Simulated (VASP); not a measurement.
# Al2Zn (P-3m1) in VASP: further runs

The runs below take Al2Zn through single point, with PBEsol.

Everything below comes from runs of VASP 6.6.1. Logs are shortened: lines on timing, memory, paths and dates and some standing lists are left out, and cuts for length are marked.

**1. The cell of the first run**

Symmetry: P-3m1, No. 164, trigonal system. The conventional cell has a = 2.630 Å, b = 2.630 Å, c = 7.808 Å, α = 90.00°, β = 90.00°, γ = 120.00°. Al (site symmetry 3m) has 9 Al at 2.63 to 2.91 Å and 3 Zn at 3.07 Å within 3.5 Å. Zn (site symmetry -3m) has 6 Zn at 2.63 Å and 6 Al at 3.07 Å within 3.5 Å.

**2. Single point, PBEsol**

The input, INCAR:

```
SYSTEM = Al2Zn
PREC = Accurate
ENCUT = 520
EDIFF = 1E-6
ISMEAR = 0
SIGMA = 0.15
LREAL = .False.
LASPH = .True.
NELM = 80
ALGO = Fast
ISIF = 2
LWAVE = .False.
LCHARG = .False.
GGA = PS
NBANDS = 16
```

The input, KPOINTS:

```
regular mesh
0
Gamma
  18 18 6
  0 0 0
```

The input, POSCAR:

```
Al2Zn
1.0
    2.6299932400      0.0000000000      0.0000000000
   -1.3149966200      2.2776409576      0.0000000000
    0.0000000000      0.0000000000      7.8084499296
Al Zn
2 1
Direct
    0.3333333333      0.6666666667      0.3411309415
    0.6666666667      0.3333333333      0.6588690585
    0.0000000000      0.0000000000      0.0000000000
```

Potentials or basis: VASP PAW PBE potentials, release 64 (Al, Zn).

Launch:

```console
$ cat potpaw_PBE.64/Al/POTCAR potpaw_PBE.64/Zn/POTCAR > POTCAR
$ mpirun -np 1 vasp_std > vasp.out
```

OUTCAR:

```text
SYSTEM = Al2Zn
   PREC = Accurate
   ENCUT = 520
   EDIFF = 1E-6
   ISMEAR = 0
   LREAL = .False.
   LASPH = .True.
   NELM = 80
   ISIF = 2
   GGA = PS

 ion  position               nearest neighbor table
   1  0.333  0.667  0.341-   2 2.91   2 2.91   2 2.91   3 3.07   3 3.07   3 3.07
   2  0.667  0.333  0.659-   1 2.91   1 2.91   1 2.91   3 3.07   3 3.07   3 3.07
   3  0.000  0.000  0.000-   1 3.07   2 3.07   1 3.07   2 3.07   2 3.07   1 3.07

  LATTYP: Found a hexagonal cell.
 ALAT       =     2.6299932400
 C/A-ratio  =     2.9690000000

  Lattice vectors:

 A1 = (   2.6299932400,   0.0000000000,   0.0000000000)
 A2 = (  -1.3149966200,   2.2776409576,   0.0000000000)
 A3 = (   0.0000000000,   0.0000000000,   7.8084499296)

Analysis of symmetry for initial positions (statically):
=====================================================================
 Subroutine PRICEL returns:
 Original cell was already a primitive cell.

 Routine SETGRP: Setting up the symmetry group for a
 hexagonal supercell.

 Subroutine GETGRP returns: Found 12 space group operations
 (whereof 12 operations were pure point group operations)
 out of a pool of 24 trial point group operations.

The static configuration has the point symmetry D_3d.

Analysis of symmetry for dynamics (positions and initial velocities):
=====================================================================
 Subroutine PRICEL returns:
 Original cell was already a primitive cell.

 Routine SETGRP: Setting up the symmetry group for a
 hexagonal supercell.

 Subroutine GETGRP returns: Found 12 space group operations
 (whereof 12 operations were pure point group operations)
 out of a pool of 24 trial point group operations.

The dynamic configuration has the point symmetry D_3d.

 Subroutine INISYM returns: Found 12 space group operations
 (whereof 12 operations are pure point group operations),
 and found     1 'primitive' translations

----------------------------------------------------------------------------------------

                                     Primitive cell

  volume of cell :      46.7740

  direct lattice vectors                    reciprocal lattice vectors
     2.629993240  0.000000000  0.000000000     0.380229114  0.219525381  0.000000000
    -1.314996620  2.277640958  0.000000000     0.000000000  0.439050763  0.000000000
     0.000000000  0.000000000  7.808449930     0.000000000  0.000000000  0.128066391

  length of vectors
     2.629993240  2.629993240  7.808449930     0.439050763  0.439050763  0.128066391

  position of ions in fractional coordinates (direct lattice)
     0.333333333  0.666666667  0.341130941
     0.666666667  0.333333333  0.658869059
     0.000000000  0.000000000  0.000000000

  ion indices of the primitive-cell ions
   primitive index   ion index
                 1           1
                 2           2
                 3           3

----------------------------------------------------------------------------------------

 KPOINTS: regular mesh

Automatic generation of k-mesh.
 Grid dimensions read from file:
 generate k-points for:   18   18    6

 Generating k-lattice:

  Cartesian coordinates                     Fractional coordinates (reciprocal lattice)
     0.021123840  0.012195855  0.000000000     0.055555556  0.000000000  0.000000000
     0.000000000  0.024391709  0.000000000     0.000000000  0.055555556  0.000000000
     0.000000000  0.000000000  0.021344398     0.000000000  0.000000000  0.166666667

  Length of vectors
     0.024391709  0.024391709  0.021344398

  Shift w.r.t. Gamma in fractional coordinates (k-lattice)
     0.000000000  0.000000000  0.000000000

 Subroutine IBZKPT returns following result:
 ===========================================

 Found    202 irreducible k-points:

 Following reciprocal coordinates:
            Coordinates               Weight
  0.000000  0.000000  0.000000      1.000000
  0.055556  0.000000  0.000000      6.000000
  0.111111  0.000000  0.000000      6.000000
  0.166667 -0.000000  0.000000      6.000000
  0.222222 -0.000000  0.000000      6.000000
  0.277778  0.000000  0.000000      6.000000
[... 16 lines left out ...]
  0.333333  0.111111  0.000000     12.000000
  0.388889  0.111111  0.000000     12.000000
 [... further k-points ...]
   k-points           NKPTS =    202   k-points in BZ     NKDIM =    202   number of bands    NBANDS=     16
   number of dos      NEDOS =    301   number of ions     NIONS =      3
   total plane-waves  NPLWV =  24000
   dimension x,y,z NGX =    20 NGY =   20 NGZ =   60
   dimension x,y,z NGXF=    40 NGYF=   40 NGZF=  120
   ions per type =               2   1
   NGX,Y,Z   is equivalent  to a cutoff of  12.64, 12.64, 12.77 a.u.
   NGXF,Y,Z  is equivalent  to a cutoff of  25.28, 25.28, 25.55 a.u.
 SYSTEM =  Al2Zn
   PREC   = accura    normal or accurate (medium, high low for compatibility)
   ISTART =      0    job   : 0-new  1-cont  2-samecut
   ICHARG =      2    charge: 1-file 2-atom 10-const
   ISPIN  =      1    spin polarized calculation?
   LNONCOLLINEAR =      F non collinear calculations
   LSORBIT =      F    spin-orbit coupling
   LASPH  =      T    aspherical Exc in radial PAW
   ENCUT  =  520.0 eV  38.22 Ry    6.18 a.u.   4.89  4.89 14.52*2*pi/ulx,y,z
   NELM   =     80;   NELMIN=  2; NELMDL= -5     # of ELM steps
   EDIFF  = 0.1E-05   stopping-criterion for ELM
   LREAL  =      F    real-space projection
   EDIFFG = 0.1E-04   stopping-criterion for IOM
   NSW    =      0    number of steps for IOM
   IBRION =     -1    ionic relax: 0-MD 1-quasi-New 2-CG
   NFREE  =      0    steps in history (QN), initial steepest desc. (CG)
   ISIF   =      2    stress and relaxation
   ISYM   =      2    0-nonsym 1-usesym 2-fastsym
   POTIM  = 0.5000    time-step for ionic-motion
   TEBEG  =    0.0;   TEEND  =   0.0 temperature during run
   PSTRESS=    0.0 pullay stress
   NELECT =      18.0000    total number of electrons
   NUPDOWN=      -1.0000    fix difference up-down
   EMIN   =  10.00;   EMAX   =-10.00  energy-range for DOS
   EFERMI =   0.00;   METHOD = LEGACY
   ISMEAR =     0;   SIGMA  =   0.15  broadening in eV -4-tet -1-fermi 0-gaus
   EFERMI_NEDOS =   21; number of points for ismear=-14 and -15
   IALGO  =     68    algorithm
   IMIX   =      4    mixing-type and parameters
     AMIX     =   0.40;   BMIX     =  1.00
     AMIX_MAG =   1.60;   BMIX_MAG =  1.00
  volume/ion in A,a.u.               =      15.59       105.22
  Fermi-wavevector in a.u.,A,eV,Ry     =   1.190778  2.250244 19.292408  1.417952
  Thomas-Fermi vector in A             =   2.326855
   LORBIT       =      0    0 simple, 1 ext, 2 COOP (PROOUT), +10 PAW based schemes
   GGA     = PS    functional components
   LHFCALC =     F    Hartree Fock is set to
   AEXX    =    0.0000 exact exchange contribution
   IVDW    =     0    specifies the selected vdW correction
   LEPSILON=     F    determine dielectric tensor
   LRPA    =     F    only Hartree local field effects (RPA)
 non-spin polarized calculation
 RMM-DIIS sequential band-by-band and
 Gauss-broadening in eV      SIGMA  =   0.15
  energy-cutoff  :      520.00
  volume of cell :       46.77
 maximum number of plane-waves:      1290
   NGX =  9   NGY =  9   NGZ = 29

 number of electron      17.9999987 magnetization

 Free energy of the ion-electron system (eV)
  ---------------------------------------------------
  ext. energy  EPLUGINS =         0.00000000
  ---------------------------------------------------
  free energy    TOTEN  =        -9.42149862 eV

  energy without entropy =       -9.40681171  energy(sigma->0) =       -9.41415516

 E-fermi :   6.6329     XC(G=0): -10.8102

 val. band max:        6.6325520780   @ k =   0.2778   0.2778   0.1667
 cond. band min:       6.6393175361   @ k =   0.2778   0.2222   0.0000
 fundamental gap:      0.0067654581
 Fermi energy:         6.6329418468

 k-point     1 :       0.0000    0.0000    0.0000
  band No.  band energies     occupation
      1      -4.6818      2.00000
      2      -2.3925      2.00000
      3      -2.1296      2.00000
      4      -1.0351      2.00000
      5      -1.0351      2.00000
      6      -0.9242      2.00000
[... 8 lines left out ...]
     15      21.0654      0.00000
     16      21.0654      0.00000

 k-point     2 :       0.0556    0.0000    0.0000
  band No.  band energies     occupation
      1      -4.5934      2.00000
      2      -2.3135      2.00000
      3      -2.0543      2.00000
      4      -1.0477      2.00000
      5      -1.0125      2.00000
      6      -0.8939      2.00000
[... 8 lines left out ...]
     15      20.3663      0.00000
     16      21.3253      0.00000

 k-point     3 :       0.1111    0.0000    0.0000
  band No.  band energies     occupation
      1      -4.3290      2.00000
      2      -2.0910      2.00000
      3      -1.8387      2.00000
      4      -1.0791      2.00000
      5      -0.9470      2.00000
      6      -0.7949      2.00000
[... 8 lines left out ...]
     15      18.7715      0.00000
     16      20.7158      0.00000

 k-point     4 :       0.1667   -0.0000    0.0000
  band No.  band energies     occupation
      1      -3.8912      2.00000
      2      -1.7911      2.00000
      3      -1.5330      2.00000
      4      -1.1007      2.00000
      5      -0.8450      2.00000
      6      -0.5907      2.00000
[... 8 lines left out ...]
     15      17.8680      0.00000
     16      18.5666      0.00000
[... 324 lines left out ...]
 k-point    22 :       0.2778    0.1111    0.0000
  band No.  band energies     occupation
      1      -1.5869      2.00000
      2      -1.3315      2.00000
      3      -1.2379      2.00000
      4      -0.8367      2.00000
      5      -0.6695      2.00000
      6      -0.3967      2.00000
[... 8 lines left out ...]
     15      14.7915      0.00000
     16      16.3340      0.00000

 k-point    23 :       0.3333    0.1111    0.0000
  band No.  band energies     occupation
      1      -1.5906      2.00000
      2      -1.2702      2.00000
      3      -0.8796      2.00000
      4      -0.6961      2.00000
      5      -0.5441      2.00000
      6       0.1005      2.00000
[... 8 lines left out ...]
     15      14.3807      0.00000
     16      15.5584      0.00000

 k-point    24 :       0.3889    0.1111    0.0000
  band No.  band energies     occupation
      1      -1.6306      2.00000
      2      -1.2937      2.00000
      3      -0.7621      2.00000
      4      -0.7136      2.00000
      5      -0.4166      2.00000
      6       1.2276      2.00000
[... 8 lines left out ...]
     15      13.6847      0.00000
     16      14.4729      0.00000

 [... further k-points ...]
[... 5 lines left out ...]
  --------------------------------------------------------------------------------------
  -------------------------------------------------------------------------------------
  Total        2.6371821      2.6371821     -1.2047748      0.0000000     -0.0000000      0.0000000
  in kB       90.3329057     90.3329057    -41.2678380      0.0000000     -0.0000000      0.0000000
  external PRESSURE =      46.4659911 kB  Pullay stress =       0.0000000 kB

 VOLUME and BASIS-vectors are now :
 -----------------------------------------------------------------------------
  energy-cutoff  :      520.00
  volume of cell :       46.77
      direct lattice vectors                 reciprocal lattice vectors
     2.629993240  0.000000000  0.000000000     0.380229114  0.219525381  0.000000000
    -1.314996620  2.277640958  0.000000000     0.000000000  0.439050763  0.000000000
     0.000000000  0.000000000  7.808449930     0.000000000  0.000000000  0.128066391

 POSITION                                       TOTAL-FORCE (eV/Angst)
 -----------------------------------------------------------------------------------
     -0.00000      1.51843      2.66370         0.000000      0.000000     -0.281746
      1.31500      0.75921      5.14475        -0.000000      0.000000      0.281746
      0.00000      0.00000      0.00000        -0.000000      0.000000      0.000000
 -----------------------------------------------------------------------------------
    total drift:                               -0.000000      0.000000     -0.000000

  FREE ENERGIE OF THE ION-ELECTRON SYSTEM (eV)
  ---------------------------------------------------
  free  energy   TOTEN  =        -9.4214986203 eV

  energy  without entropy=       -9.4068117093  energy(sigma->0) =       -9.41415516
```

Wall time 3.2 min (1 thread of Intel Xeon 8259CL, shared host); peak memory 0.27 GiB.

What came out:

| Property | Result |
| --- | --- |
| Free energy | -9.4215 eV |
| Pressure | 4.6 GPa |
| Largest force | 0.282 eV/Å |
| Band gap on the k mesh | zero (bands 9 and 10 overlap by 2.72 eV) |

Forces on the atoms (eV/Å):
```
Al   0.000  0.000 -0.282
Al   0.000  0.000  0.282
Zn   0.000  0.000  0.000
```

Stress tensor (GPa, compression positive):
```
 9.03  0.00  0.00
 0.00  9.03  0.00
 0.00  0.00 -4.13
```

Caveat: the stress differs along the axes, from -4 to 9 GPa; the PAW data sets were made with another functional, which shifts forces and pressure a little.

**3. Single point, PBEsol**

The input, INCAR:

```
  PREC = Accurate
  ENCUT = 520
  EDIFF = 1E-6
  ISMEAR = 0
  SIGMA = 0.15
  LREAL = F
  LASPH = T
  NELM = 100
  ALGO = Fast
  ISIF = 2
  LWAVE = F
  LCHARG = T
  GGA = PS
  LELF = T
  LVHAR = T
  NBANDS = 16
```

The input, KPOINTS:

```
Automatic mesh
0
Gamma
  18 18 6
```

The input, POSCAR:

```
Al2Zn
1.0
    2.7353070353      0.0000000000      0.0000000000
   -1.3676535177      2.3688453797      0.0000000000
    0.0000000000      0.0000000000      7.2187487970
Al Zn
2 1
Direct
    0.3333333333      0.6666666667      0.3411309415
    0.6666666667      0.3333333333      0.6588690585
    0.0000000000      0.0000000000      0.0000000000
```

Potentials or basis: VASP PAW PBE potentials, release 64 (Al, Zn).

Launch:

```console
$ cat potpaw_PBE.64/Al/POTCAR potpaw_PBE.64/Zn/POTCAR > POTCAR
$ mpirun -np 1 vasp_std > vasp.out
```

OUTCAR:

```text
PREC = Accurate
   ENCUT = 520
   EDIFF = 1E-6
   ISMEAR = 0
   LREAL = F
   LASPH = T
   NELM = 100
   ISIF = 2
   GGA = PS

 ion  position               nearest neighbor table
   1  0.333  0.667  0.341-   2 2.78   2 2.78   2 2.78   3 2.93   3 2.93   3 2.93
   2  0.667  0.333  0.659-   1 2.78   1 2.78   1 2.78   3 2.93   3 2.93   3 2.93
   3  0.000  0.000  0.000-   1 2.93   2 2.93   2 2.93   1 2.93   2 2.93   1 2.93

  LATTYP: Found a hexagonal cell.
 ALAT       =     2.7353070353
 C/A-ratio  =     2.6391000001
[... 633 lines left out ...]
      4      -0.6652      2.00000
      5      -0.3922      2.00000
      6       0.9556      2.00000
[... 8 lines left out ...]
     15      13.7084      0.00000
     16      14.4738      0.00000

 [... further k-points ...]
[... 5 lines left out ...]
  --------------------------------------------------------------------------------------
  -------------------------------------------------------------------------------------
  Total        0.8908693      0.8908693     -0.6024689     -0.0000000     -0.0000000      0.0000000
  in kB       30.5154557     30.5154557    -20.6367098     -0.0000000     -0.0000000      0.0000000
  external PRESSURE =      13.4647339 kB  Pullay stress =       0.0000000 kB

 VOLUME and BASIS-vectors are now :
 -----------------------------------------------------------------------------
  energy-cutoff  :      520.00
  volume of cell :       46.77
      direct lattice vectors                 reciprocal lattice vectors
     2.735307035  0.000000000  0.000000000     0.365589671  0.211073295  0.000000000
    -1.367653518  2.368845380  0.000000000     0.000000000  0.422146590  0.000000000
     0.000000000  0.000000000  7.218748797     0.000000000  0.000000000  0.138528162

 POSITION                                       TOTAL-FORCE (eV/Angst)
 -----------------------------------------------------------------------------------
     -0.00000      1.57923      2.46254        -0.000000      0.000000     -0.575166
      1.36765      0.78962      4.75621         0.000000      0.000000      0.575166
      0.00000      0.00000      0.00000         0.000000      0.000000      0.000000
 -----------------------------------------------------------------------------------
    total drift:                                0.000000      0.000000     -0.000000

  FREE ENERGIE OF THE ION-ELECTRON SYSTEM (eV)
  ---------------------------------------------------
  free  energy   TOTEN  =        -9.6372456465 eV

  energy  without entropy=       -9.6251322737  energy(sigma->0) =       -9.63118896
```

OSZICAR:

```text
N       E                     dE             d eps       ncg     rms          rms(c)
DAV:   1     0.553967472819E+02    0.55397E+02   -0.83060E+03  6464   0.124E+03
DAV:   2    -0.821195302469E+01   -0.63609E+02   -0.59853E+02  7136   0.216E+02
DAV:   3    -0.104685065973E+02   -0.22566E+01   -0.22400E+01  8424   0.404E+01
DAV:   4    -0.104932207760E+02   -0.24714E-01   -0.24710E-01  7808   0.400E+00
DAV:   5    -0.104938108890E+02   -0.59011E-03   -0.59010E-03  8584   0.645E-01    0.414E+00
RMM:   6    -0.974954125792E+01    0.74427E+00   -0.22617E+00  7880   0.152E+01    0.404E+00
RMM:   7    -0.965418686775E+01    0.95354E-01   -0.26401E-01  7877   0.646E+00    0.157E+00
RMM:   8    -0.963920128199E+01    0.14986E-01   -0.84827E-03  8375   0.880E-01    0.480E-01
RMM:   9    -0.963725258336E+01    0.19487E-02   -0.15561E-03  8407   0.326E-01    0.106E-01
RMM:  10    -0.963725299548E+01   -0.41212E-06   -0.27089E-04  8580   0.126E-01    0.583E-02
RMM:  11    -0.963724529355E+01    0.77019E-05   -0.77599E-05  8371   0.838E-02    0.924E-03
RMM:  12    -0.963724493933E+01    0.35422E-06   -0.28596E-05  8255   0.490E-02    0.168E-02
RMM:  13    -0.963724559152E+01   -0.65219E-06   -0.10978E-05  8423   0.250E-02    0.185E-02
RMM:  14    -0.963724564647E+01   -0.54944E-07   -0.17768E-06  4865   0.135E-02
   1 F= -.96372456E+01 E0= -.96311890E+01  d E =-.121134E-01
```

stdout:

```text
POSCAR found type information on POSCAR AlZn
 POSCAR found :  2 types and       3 ions
 scaLAPACK will be used
 -----------------------------------------------------------------------------
|                                                                             |
|                                                                             |
|     You enforced a specific xc type in the INCAR file but a different       |
|     I HOPE YOU KNOW WHAT YOU ARE DOING!                                     |
|                                                                             |
 -----------------------------------------------------------------------------

 LDA part: xc-table for (Slater+PW92), standard interpolation
 POSCAR, INCAR and KPOINTS ok, starting setup
 FFT: planning ... GRIDC
 FFT: planning ... GRID_SOFT
 FFT: planning ... GRID
 WAVECAR not read
 entering main loop
```

It took 3.3 min on 1 thread of Intel Xeon 8259CL, shared host; peak memory 0.27 GiB.

What came out:

```
Free energy            : -9.6372 eV
Pressure               : 1.3 GPa
Largest force          : 0.575 eV/Å
Band gap on the k mesh : zero (bands 9 and 10 overlap by 3.30 eV)
```

Forces in eV/Å, atoms in the order of the input:
```
Al   0.000  0.000 -0.575
Al   0.000  0.000  0.575
Zn   0.000  0.000  0.000
```

Levels at points of the mesh, in eV from the Fermi level:
| k point | band 7 | band 8 | band 9 | band 10 | band 11 | band 12 |
| --- | --- | --- | --- | --- | --- | --- |
| (0.00, 0.00, 0.00) | -7.15 | -7.15 | 0.22 | 0.47 | 12.52 | 12.52 |
| (0.50, 0.00, 0.00) | -4.62 | -2.30 | -1.63 | -1.12 | -0.50 | 5.68 |
| (0.00, 0.00, 0.50) | -7.15 | -4.60 | -4.36 | 5.91 | 6.82 | 12.70 |
| (0.50, 0.00, 0.50) | -4.33 | -3.23 | -2.74 | 1.61 | 1.72 | 2.11 |

Caveat: the stress differs along the axes, from -2 to 3 GPa; the PAW data sets were made with another functional, which shifts forces and pressure a little.

The gap in the log of VASP goes by the Fermi energy; the results here count the filled bands.